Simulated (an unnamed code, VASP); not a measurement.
# CoCuAs2: VASP beside the unnamed code, part 2 of 3

Wanted: the spread between two codes on one cell, functional and k mesh. The cell is invented: As first built, before any earlier steps moved the atoms: it takes the CoNiAs2 structure with some of its atoms replaced by other elements, volume scaled by an estimate. It may not be a known or stable phase. The cell is a member of a volume series, scaled by 0.94 from a relaxed one, so a pressure remains.

VASP 6.6.1 and the unnamed code.

So far: The starting structure; VASP: single point, PBE, DFT+U.

### Step 3. The unnamed code: single point, PBE, DFT+U

Level of this step: the unnamed code beside VASP: Kohn-Sham DFT, plane waves, PBE, DFT+U (unnamed code).

The unnamed code runs on its default PAW (the set named soft_2) files.

The same cell, functional, mesh and smearing now go to the unnamed code, which takes its cutoff from its data sets.

Input file input.yaml:

```yaml
crystal:
  lattice:
    - [3.7013310533, 0.0, 0.0]
    - [-1.8506655266, 3.2054468394, 0.0]
    - [0.0, 0.0, 4.9007413068]
  atoms:
    - { symbol: As, position: [0.66666667, 0.33333333, 0.2864389183], spin: 0.086 }
    - { symbol: As, position: [0.33333333, 0.66666667, 0.7135610817], spin: 0.086 }
    - { symbol: Cu, position: [0.0, 0.0, 0.0], spin: 0.004 }
    - { symbol: Co, position: [0.0, 0.0, 0.5], spin: -1.281 }
hamiltonian:
  xc: pbe
  pseudopotentials: { kind: paw }
  hubbard:
    sites:
      - { species: Cu, l: d, u_eff: 5.0 }
      - { species: Co, l: d, u_eff: 4.5 }
magnetization:
  spin_polarized: true
kpoints:
  mp_grid: { grid: [6, 6, 4] }
scf:
  occupations: { method: gaussian, width: 0.05 }
  n_extra_bands: 7
output:
  forces: true
  stress: true
  eigenvalues: true
  write_density: true
  write_potential: true
  elf: true
  volumetric_format: npy
```

On the command line:

```console
$ dft run input.yaml --threads 2 --pin off --max-ram 4608MiB --backend cpu --events-out ev --progress --plain --runs-dir out
```

Numbers of over 12 decimals in the logs are rounded to 6 here.

Output:

```text
Warning: the band count 40 (scf.n_extra_bands) hosts the net moment |M| = 1.1050 μB (N_el = 66) but caps the reachable moment at 2·n_bands − N_el = 14.0000 μB, below the 41 bands that the automatic rule leaves for it — a moment growing past the seed, or the majority channel's smearing tail, pins there with fewer empty majority states than that count leaves; raise or omit scf.n_extra_bands unless the cap is intended
As: projections on atomic orbitals take those of the free atom [Ar] 3d10 4s2 4p3, of charge +0.00 (hamiltonian.pseudopotentials.projection_atoms); the dataset's partial waves leave at most 1.7e-6 of an orbital's norm unspanned inside its sphere
Cu: projections on atomic orbitals take those of the free atom [Ne] 3s2 3p6 3d10 4s1, of charge +0.00 (hamiltonian.pseudopotentials.projection_atoms); the dataset's partial waves leave at most 2.0e-6 of an orbital's norm unspanned inside its sphere
Co: projections on atomic orbitals take those of the free atom [Ne] 3s2 3p6 3d7 4s2, of charge +0.00 (hamiltonian.pseudopotentials.projection_atoms); the dataset's partial waves leave at most 1.4e-6 of an orbital's norm unspanned inside its sphere
scf.n_extra_bands = 7 over 33 filled bands (N_el = 66.0): the run solves 40 bands
Engine: dft, aarch64-unknown-linux-gnu
Pseudopotentials: kind: paw
Pseudopotential: As, paw, valence charge 15, recommended cutoff 420 eV (normal), As.paw
Pseudopotential: Cu, paw, valence charge 19, recommended cutoff 420 eV (normal), Cu.paw
Pseudopotential: Co, paw, valence charge 17, recommended cutoff 420 eV (normal), Co.paw
Functional definition: PBE
  parameter kappa = 0.804
  parameter beta = 0.066725
  exchange = pbe_x(kappa = kappa, mu = beta*pi^2/3)
  correlation = pbe_c(beta = beta)
Crystal: 4 atoms, lattice volume = 58.144 Å³
Basis set: ecut = 420 eV, 1157 PW (Γ), exchange–correlation on 50×50×72 points (8 copies of the dense FFT grid, shifted against one another)
Bands: 40, of which v1, the nominal top of the filled ones, is band 33 counted from 1 (32 counted from 0)
Symmetry: 12 space group operations
Space group: P-3m1 (ITA 164), of the structure as read, at distance tolerance 3.9e-5 Å
Magnetic group: BNS 164.85 (UNI 1315), of the structure as read, at distance tolerance 3.9e-5 Å
k-points: 24 of 144
Non-local potential: As, projectors of the file, l = 0: 2, l = 1: 2, l = 2: 3, l = 3: 1
Non-local potential: Cu, projectors of the file, l = 0: 3, l = 1: 2, l = 2: 3, l = 3: 1
Non-local potential: Co, projectors of the file, l = 0: 3, l = 1: 2, l = 2: 3, l = 3: 1
PAW form: soft (Blöchl's): semilocal exchange-correlation on the pseudo side does not see the compensation charge
PAW one-centre angular grid: As, 590 points (default); XC on 64 Gauss nodes
PAW one-centre angular grid: Cu, 590 points (default); XC on 64 Gauss nodes
PAW one-centre angular grid: Co, 590 points (default); XC on 64 Gauss nodes
Initial density: superposition of atomic densities (chi_scale 0.1, normalization cell)
Starting moments: Σ|m| = 1.457 μB on 4 of 4 sites
Initial wavefunctions: pseudopotential atomic-orbital guess
Functional: x = pbe(κ = 0.804, μ = 0.219515), c = pbe(β = 0.066725)
SCF iter   1: F=—  HF=-21463.690891 eV  |F-HF|=—  |Δ(HF+E_count)|=         —  Δρ=1.82e-1 (↑1.82e-1 ↓1.03e-1)  dr2=4.46e1  dr2_m=1.38e0  M=-0.262 μB ∫|m|=0.390 μB  β_m=0.30  ethr=3.10e-3  ⟨swp⟩=6.1  Hψ=6578  notcnv=0
preconditioner: auto → Kerker (q_TF=auto, 2.787 Å⁻¹)  [metal: Δε(μ)=0.004 eV  Ē_g=9.421 eV  σ=0.050 eV  W_gap=0.05  n_scr=22 (ndim 8)  ℏωp=26.7 eV  f_vac=0.000  D(μ)=4.03/eV (n_scr^D=40)]
spin=Collinear: Kerker preconditioning applied to the charge; magnetization (m = ρ↑ − ρ↓) channel mixes plain (no charge-response kernel on spin).
SCF iter   2: F=—  HF=-21461.211486 eV  |F-HF|=—  |Δ(HF+E_count)|=    2.48e0  Δρ=6.42e-2 (↑6.14e-2 ↓6.42e-2)  dr2=3.70e0  dr2_m=3.44e-2  M=-0.874 μB ∫|m|=1.019 μB  β_m=0.30  ethr=3.10e-3  ⟨swp⟩=3.5  Hψ=4459  notcnv=0  defer=110
SCF iter   3: F=—  HF=-21460.478621 eV  |F-HF|=—  |Δ(HF+E_count)|=   7.33e-1  Δρ=3.66e-2 (↑3.66e-2 ↓1.74e-2)  dr2=2.96e0  dr2_m=1.50e-1  M=-0.576 μB ∫|m|=0.766 μB  β_m=0.30  ethr=3.10e-3  ⟨swp⟩=3.0  Hψ=3883  notcnv=0  defer=112
SCF iter   4: F=—  HF=-21460.111826 eV  |F-HF|=—  |Δ(HF+E_count)|=   3.67e-1  Δρ=3.33e-2 (↑3.33e-2 ↓3.07e-2)  dr2=1.38e0  dr2_m=1.68e-2  M=-0.796 μB ∫|m|=0.990 μB  β_m=0.30  ethr=3.10e-3  ⟨swp⟩=2.1  Hψ=3082  notcnv=0  defer=110
SCF iter   5: F=—  HF=-21460.200452 eV  |F-HF|=—  |Δ(HF+E_count)|=   8.86e-2  Δρ=3.35e-2 (↑3.35e-2 ↓2.63e-2)  dr2=1.82e0  dr2_m=1.96e-2  M=-0.838 μB ∫|m|=1.056 μB  β_m=0.30  ethr=2.10e-3  ⟨swp⟩=2.4  Hψ=2561  notcnv=0  defer=108
SCF iter   6: F=—  HF=-21460.112648 eV  |F-HF|=—  |Δ(HF+E_count)|=   8.78e-2  Δρ=8.25e-3 (↑7.88e-3 ↓8.25e-3)  dr2=6.49e-2  dr2_m=1.18e-2  M=-0.685 μB ∫|m|=0.958 μB  β_m=0.30  ethr=2.10e-3  ⟨swp⟩=2.0  Hψ=2320  notcnv=0  defer=109
SCF iter   7: F=—  HF=-21460.113221 eV  |F-HF|=—  |Δ(HF+E_count)|=   5.74e-4  Δρ=5.64e-3 (↑5.64e-3 ↓3.57e-3)  dr2=8.33e-3  dr2_m=9.17e-3  M=-0.662 μB ∫|m|=0.948 μB  β_m=0.30  ethr=9.83e-5  ⟨swp⟩=2.0  Hψ=3859  notcnv=0  defer=110
[...]
spin=Collinear: Kerker preconditioning applied to the charge; magnetization (m = ρ↑ − ρ↓) channel mixes plain (no charge-response kernel on spin).
[...]
SCF iter   8: F=-21460.199503 eV  HF=-21460.199503 eV  |F-HF|=5.75e-10  |Δ(HF+E_count)|=   2.63e-9  Δρ=5.18e-7 (↑4.59e-7 ↓5.18e-7)  dr2=7.59e-10  dr2_m=2.33e-11  M=-0.740 μB ∫|m|=1.395 μB  ethr=1.21e-10  ⟨swp⟩=1.0  Hψ=8813  notcnv=0
SCF iter   9: F=-21460.199503 eV  HF=-21460.199503 eV  |F-HF|=5.71e-10  |Δ(HF+E_count)|=  1.82e-11  Δρ=5.23e-7 (↑4.65e-7 ↓5.23e-7)  dr2=7.64e-10  dr2_m=2.49e-11  M=-0.740 μB ∫|m|=1.395 μB  ethr=1.15e-12  ⟨swp⟩=1.5  Hψ=12139  notcnv=0
SCF 2 converged in 9 iterations: F = -21460.199503 eV  dr2 = 7.64e-10
iter 1 solved again at ethr=1.16e-12 eV; its pass at ethr=3.10e-3 eV (dr2=7.64e-10 eV) is discarded
SCF iter   1: F=—  HF=-21460.199503 eV  |F-HF|=—  |Δ(HF+E_count)|=         —  Δρ=5.22e-7 (↑4.64e-7 ↓5.22e-7)  dr2=7.64e-10  dr2_m=2.49e-11  M=-0.740 μB ∫|m|=1.395 μB  β_m=0.30  ethr=1.16e-12  ⟨swp⟩=2.0  Hψ=12706  notcnv=0
preconditioner: auto → Kerker (q_TF=auto, 2.787 Å⁻¹)  [metal: Δε(μ)=0.043 eV  Ē_g=9.675 eV  σ=0.050 eV  W_gap=0.46  n_scr=22 (ndim 8)  ℏωp=26.7 eV  f_vac=0.015  D(μ)=1.75/eV (n_scr^D=8)]
spin=Collinear: Kerker preconditioning applied to the charge; magnetization (m = ρ↑ − ρ↓) channel mixes plain (no charge-response kernel on spin).
SCF iter   2: F=-21460.199503 eV  HF=-21460.199503 eV  |F-HF|=3.78e-10  |Δ(HF+E_count)|=  7.64e-11  Δρ=3.84e-7 (↑3.58e-7 ↓3.84e-7)  dr2=5.08e-10  dr2_m=1.52e-11  M=-0.740 μB ∫|m|=1.395 μB  ethr=1.16e-12  ⟨swp⟩=6.0  Hψ=17788  notcnv=0
SCF 3 converged in 2 iterations: F = -21460.199503 eV  dr2 = 5.08e-10
Symmetry: 2 space group operations
k-points: 76 of 144
iter 1 solved again at ethr=1.00e-12 eV; its pass at ethr=1.52e-6 eV (dr2=5.08e-10 eV) is discarded
SCF iter   1: F=—  HF=-21460.199503 eV  |F-HF|=—  |Δ(HF+E_count)|=         —  Δρ=3.84e-7 (↑3.58e-7 ↓3.84e-7)  dr2=5.08e-10  dr2_m=1.52e-11  M=-0.740 μB ∫|m|=1.395 μB  ethr=1.00e-12  ⟨swp⟩=1.0  Hψ=26721  notcnv=0
spin=Collinear: Kerker preconditioning applied to the charge; magnetization (m = ρ↑ − ρ↓) channel mixes plain (no charge-response kernel on spin).
SCF iter   2: F=—  HF=-21460.200715 eV  |F-HF|=—  |Δ(HF+E_count)|=   1.21e-3  Δρ=5.95e-3 (↑5.95e-3 ↓4.59e-3)  dr2=5.59e-2  dr2_m=3.95e-4  M=-0.737 μB ∫|m|=1.390 μB  ethr=1.52e-6  ⟨swp⟩=1.0  Hψ=24298  notcnv=0
preconditioner: auto → Resta (q_TF=auto, 2.787 Å⁻¹)  ε∞=8.6  [insulator: Δε(μ)=0.058 eV  Ē_g=9.676 eV  σ=0.050 eV  W_gap=0.58  n_scr=22 (ndim 8)  ℏωp=26.7 eV  f_vac=0.015  D(μ)=1.80/eV (n_scr^D=20)  ε∞_Penn≈8.6]
spin=Collinear: Resta preconditioning applied to the charge; magnetization (m = ρ↑ − ρ↓) channel mixes plain (no charge-response kernel on spin).
SCF iter   3: F=—  HF=-21460.199539 eV  |F-HF|=—  |Δ(HF+E_count)|=   1.18e-3  Δρ=8.94e-4 (↑5.41e-4 ↓8.94e-4)  dr2=7.24e-4  dr2_m=1.82e-5  M=-0.735 μB ∫|m|=1.383 μB  ethr=1.52e-6  ⟨swp⟩=1.0  Hψ=18371  notcnv=0
SCF iter   4: F=—  HF=-21460.199503 eV  |F-HF|=—  |Δ(HF+E_count)|=   3.62e-5  Δρ=2.53e-5 (↑1.93e-5 ↓2.53e-5)  dr2=6.55e-7  dr2_m=8.61e-8  M=-0.740 μB ∫|m|=1.395 μB  ethr=1.45e-6  ⟨swp⟩=1.0  Hψ=12872  notcnv=0
an SCF along what the orbitals of the run's state read of its open shells (or to have them read: on a GPU, or by another smearing), with 10 of the crystal's symmetry operations given up (76 k-points in place of 24), reached no lower state that the run goes on to. This is no proof of a minimum
SCF converged after 2 iterations
Stability not told: the lowest value that the SCF's own minimisation read on its close, 1.2e-1 (residual 1.3e-3), is positive but too near zero to vouch for directions that it does not look along: no lower mode is shown, and none is ruled out
Magnetization: -0.7397 μB (32.6301 up, 33.3699 down)
Absolute magnetization: 1.4070 μB (∫|ρ↑−ρ↓|, with the PAW one-centre terms)
Spin contamination: 0.2462 ħ² per cell (⟨S²⟩ above its minimum at these occupations)
Per-site moments (μB) at R_I (Å): [(0.065913, 0.981542), (0.065913, 0.981542), (0.014852, 1.010778), (-1.011152, 0.981542)]
Free energy (F): -21460.199503 eV
Harris-Foulkes:  -21460.199503 eV  (|F-HF|=3.78e-10)
Internal energy: -21460.197314 eV  (E = F + TS)
E sigma→0 (E₀):  -21460.198409 eV
Entropy (-TS):   -0.002189 eV (-0.547 meV/atom)
Fermi energy:    14.725661 eV
--- Per-component energies (eV) ---
  E_band       = -1050.146811
  E_kinetic    = 967.684150
  E_local      = -10807.933425  (includes V_loc(G=0)·N_el)
  E_nonlocal   = -479.170497
  E_hartree    = 5143.971427
  E_xc         = -408.393788
  E_vxc        = -481.351753  (∫ρ·V_xc dr)
  E_hubbard    = 2.957909  (on-site DFT+U / exact-exchange correction)
  E_vhub       = -36.551924  (the Hubbard potential's part of the band-sum identity)
  E_paw        = -6862.166517  (= ΣΔE_a)
  E_vpaw       = -500.766392  (= ΣTr[D̂ρ^β])
  E_aug_tail   = 0.000425  (compensation charges beyond the density's cutoff)
  E_ewald      = -9017.146998
  E_smearing   = -0.002189  (= −TS)
  E_closure    = 0.000000  (closes the sum)
  Σ components = -21460.199503   (vs F -21460.199503, Δ=0.00e0)
--- Forces (eV/Å), atoms counted from 1 ---
  atom   1  As     0.00000389     0.00000224    -0.23351861
  atom   2  As    -0.00000389    -0.00000224     0.23351861
  atom   3  Cu    -0.00000000     0.00000000    -0.00000000
  atom   4  Co     0.00000000    -0.00000000    -0.00000000
  max |Σ_I F_I| component: 7.57e-29 eV/Å
--- Stress (GPa, compression-positive) ---
       10.644584      -0.000020      -0.000003
       -0.000020      10.644607      -0.000002
        0.000007       0.000004      12.118620
  P = ⅓ Tr σ = 11.1359 GPa (111.359 kbar)
--- Band table (eV; the first three rows and the last of 94) ---
  k-point 0 ↑: bands = [... 29 lower, 14.0318, 14.4470, 15.3360, 15.3360, 17.1147, 18.4413, 18.4413, 19.4474, ... 3 higher]
  k-point 1 ↑: bands = [... 29 lower, 13.5944, 14.0889, 15.8978, 15.8978, 16.3257, 18.5104, 18.5104, 19.4125, ... 3 higher]
  k-point 2 ↑: bands = [... 29 lower, 13.3016, 13.9707, 14.9182, 16.3228, 16.3228, 18.6091, 18.6091, 20.8552, ... 3 higher]
  k-point 46 ↓: bands = [... 29 lower, 11.9242, 11.9731, 12.1642, 13.7578, 15.8701, 15.9246, 16.6722, 20.1980, ... 3 higher]
Occupation matrices written to <dir>
```

Elapsed: 2.1 min, on 2 threads of Arm Neoverse V2, shared host; peak memory 1.3 GiB.

The run ends at a pressure of 11.14 GPa, with forces up to 0.23 eV/Å.

### Step 4. Side by side

Known differences besides the PAW data sets themselves: U acts on the PAW sphere in VASP and on atomic orbitals in the unnamed code, so only states and trends compare; the data sets hold 66 valence electrons in the unnamed code (default PAW (the set named soft_2) files) and 30 in VASP; the cutoff is 420 eV in the unnamed code and 400 eV in VASP; site moments are counted in spheres of each program's own size. Total energies have different zeros and are not compared.

The two programs side by side:

```tsv
quantity	unnamed code	VASP	difference
pressure (GPa)	11.14	5.74	+5.39
total moment (μB)	-0.74	-0.85	+0.11
moment on Co4 (μB)	-1.01	-1.02	+0.01
moment on As1 (μB)	0.07	0.05	+0.02
moment on As2 (μB)	0.07	0.05	+0.02
```

Forces (eV/Å; atoms numbered as in POSCAR):

```tsv
atom	unnamed code x, y, z	VASP x, y, z
As1	0.000, 0.000, -0.234	0.000, 0.000, -0.126
As2	0.000, 0.000, 0.234	0.000, 0.000, 0.126
Cu3	0.000, 0.000, 0.000	0.000, 0.000, 0.000
Co4	0.000, 0.000, 0.000	0.000, 0.000, 0.000
```

The forces differ by 44 meV/Å r.m.s., which is 85.4 % of the r.m.s. force of 0.05 eV/Å (both taken over all components). The unnamed code's pressure holds a Pulay correction of 0.08 GPa; VASP's holds none.

### Step 5. VASP: single point, PBE, DFT+U

With cell and atoms fixed, the geometry can't cause a difference; cores, projectors, grids and the points listed under the comparison can. The cell compared in this pair holds 60.62 Å³, against 58.14 Å³ for the pair before.

Input file INCAR:

```
SYSTEM = CoCuAs2
PREC = Accurate
ENCUT = 400
EDIFF = 1E-06
NELM = 100
ISMEAR = 0
SIGMA = 0.05
LREAL = .FALSE.
ALGO = Normal
GGA = PE
NBANDS = 23
ISPIN = 2
MAGMOM = 0.086 0.086 0.004 -1.281
LDAU = .TRUE.
LDAUTYPE = 2
LDAUL = -1 2 2
LDAUU = 0 5 4.5
LDAUJ = 0 0 0
LDAUPRINT = 1
LASPH = .TRUE.
LMAXMIX = 4
LORBIT = 11
LWAVE = .FALSE.
LCHARG = .FALSE.
KPAR = 2
ISIF = 2
```

Input file POSCAR:

```
CoCuAs2
1.0
    3.7531046266      0.0000000000      0.0000000000
   -1.8765523132      3.2502840708      0.0000000000
    0.0000000000      0.0000000000      4.9692920216
As Cu Co
2 1 1
Direct
    0.6666666700      0.3333333300      0.2864389183
    0.3333333300      0.6666666700      0.7135610817
    0.0000000000      0.0000000000      0.0000000000
    0.0000000000      0.0000000000      0.5000000000
```

Input file KPOINTS:

```
Automatic mesh
0
Gamma
6 6 4
0 0 0
```

PAW data sets: As, Cu and Co (PBE family, release 64).

On the command line:

```console
$ mpirun -np 2 vasp_std
```

Output:

```text
[... set-up lines as in an earlier step ...]
 entering main loop
       N       E                     dE             d eps       ncg     rms          rms(c)
DAV:   1     0.178201016666E+03    0.17820E+03   -0.11199E+04  2240   0.126E+03
DAV:   2    -0.405023931906E+01   -0.18225E+03   -0.17206E+03  2257   0.275E+02
DAV:   3    -0.154355871388E+02   -0.11385E+02   -0.10966E+02  2814   0.863E+01
DAV:   4    -0.157316838570E+02   -0.29610E+00   -0.29552E+00  2453   0.132E+01
[...]
DAV:  46    -0.151616007925E+02   -0.90287E-05   -0.79274E-06  1217   0.269E-02    0.308E-02
DAV:  47    -0.151615783514E+02    0.22441E-04   -0.54559E-05  2389   0.643E-02    0.323E-02
DAV:  48    -0.151615786563E+02   -0.30493E-06   -0.18183E-06  1702   0.100E-02
   1 F= -.15161579E+02 E0= -.15160307E+02  d E =-.254405E-02  mag=    -0.9903
```

OUTCAR, selected parts (step 5):

```text
  Total        0.3825792      0.3825792      0.9121323      0.0000000      0.0000000     -0.0000000
  in kB       10.1117288     10.1117296     24.1080405      0.0000000      0.0000000     -0.0000000
  external PRESSURE =      14.7771663 kB  Pullay stress =       0.0000000 kB

 POSITION                                       TOTAL-FORCE (eV/Angst)
 -----------------------------------------------------------------------------------
      1.87655      1.08343      1.42340        -0.000000      0.000000     -0.011561
     -0.00000      2.16686      3.54589         0.000000     -0.000000      0.011561
      0.00000      0.00000      0.00000         0.000000      0.000000     -0.000000
      0.00000      0.00000      2.48465         0.000000      0.000000     -0.000000
 -----------------------------------------------------------------------------------
    total drift:                               -0.000000     -0.000000      0.000000

  FREE ENERGIE OF THE ION-ELECTRON SYSTEM (eV)
  ---------------------------------------------------
  free  energy   TOTEN  =       -15.1615786563 eV

  energy  without entropy=      -15.1590346024  energy(sigma->0) =      -15.16030663

 magnetization (x)
# of ion       s       p       d       tot
------------------------------------------
    1       -0.009   0.078   0.002   0.071
    2       -0.009   0.078   0.002   0.071
    3        0.003   0.019  -0.021   0.001
    4       -0.005  -0.013  -1.245  -1.263
--------------------------------------------------
tot         -0.020   0.163  -1.263  -1.119

[... 1 part as in an earlier step ...]

[... 2 further parts left out ...]
[key lines of the parts left out:]
E-fermi :   7.0970
```

The run ends at a pressure of 1.48 GPa, with forces up to 0.012 eV/Å.

### Step 6. The unnamed code: single point, PBE, DFT+U

The same cell, functional, mesh and smearing now go to the unnamed code, which takes its cutoff from its data sets.

The cell is a member of a volume series, scaled by 0.98 from a relaxed one, so a pressure remains.

input.yaml: that of step 3 with these lines changed.

```diff
@@ -2,5 +2,5 @@
   lattice:
-    - [3.7013310533, 0.0, 0.0]
-    - [-1.8506655266, 3.2054468394, 0.0]
-    - [0.0, 0.0, 4.9007413068]
+    - [3.7531046266, 0.0, 0.0]
+    - [-1.8765523132, 3.2502840708, 0.0]
+    - [0.0, 0.0, 4.9692920216]
   atoms:
```

On the command line:

```console
$ dft run input.yaml --threads 2 --pin off --max-ram 4608MiB --backend cpu --events-out ev --progress --plain --runs-dir out
```

Output:

```text
[...]
Crystal: 4 atoms, lattice volume = 60.619 Å³
Basis set: ecut = 420 eV, 1181 PW (Γ), exchange–correlation on 54×54×72 points (8 copies of the dense FFT grid, shifted against one another)
Bands: 40, of which v1, the nominal top of the filled ones, is band 33 counted from 1 (32 counted from 0)
Symmetry: 12 space group operations
[...]
k-point 1 ↑: bands = [... 29 lower, 12.9667, 13.2250, 15.0264, 15.0264, 15.3653, 17.7442, 17.7442, 18.5193, ... 3 higher]
  k-point 2 ↑: bands = [... 29 lower, 12.6886, 13.0464, 14.0196, 15.4155, 15.4155, 17.8495, 17.8495, 19.9370, ... 3 higher]
  k-point 23 ↓: bands = [... 29 lower, 10.7792, 11.2280, 11.2280, 11.8628, 11.8628, 17.6739, 17.6739, 21.4051, ... 3 higher]
Occupation matrices written to <dir>
[key lines of the parts left out:]
SCF converged after 42 iterations
Magnetization: -0.8724 μB (32.5638 up, 33.4362 down)
Free energy (F): -21460.334188 eV
Fermi energy:    13.954105 eV
P = ⅓ Tr σ = 6.4196 GPa (64.196 kbar)
```

Wall time 33 s (2 threads); peak memory 0.74 GiB; 65 s of CPU time.

The run ends at a pressure of 6.42 GPa, with forces up to 0.24 eV/Å.

### Step 7. Comparison

Both answers:

```tsv
quantity	unnamed code	VASP	difference
pressure (GPa)	6.42	1.48	+4.94
total moment (μB)	-0.87	-0.99	+0.12
moment on Co4 (μB)	-1.17	-1.26	+0.10
moment on As1 (μB)	0.07	0.07	0.00
moment on As2 (μB)	0.07	0.07	0.00
```

At this near-relaxed geometry the largest component of a force difference is 231 meV/Å. The unnamed code's pressure holds a Pulay correction of 0.08 GPa; VASP's holds none.

(Part 2 of 3 ends here.)

[Lines on the potential files, build, host, timing and source positions are cut from VASP's logs without a mark.]

[Logs are printed without paths, hosts, clocks, repeated set-up lines and the standing remarks that a program may print on its own settings, such as how far it seeks lower states.]

[Hosts, paths, dates, database ids (printed as entryN), source tags and the programs' standing remarks are cut or masked in the printed files.]
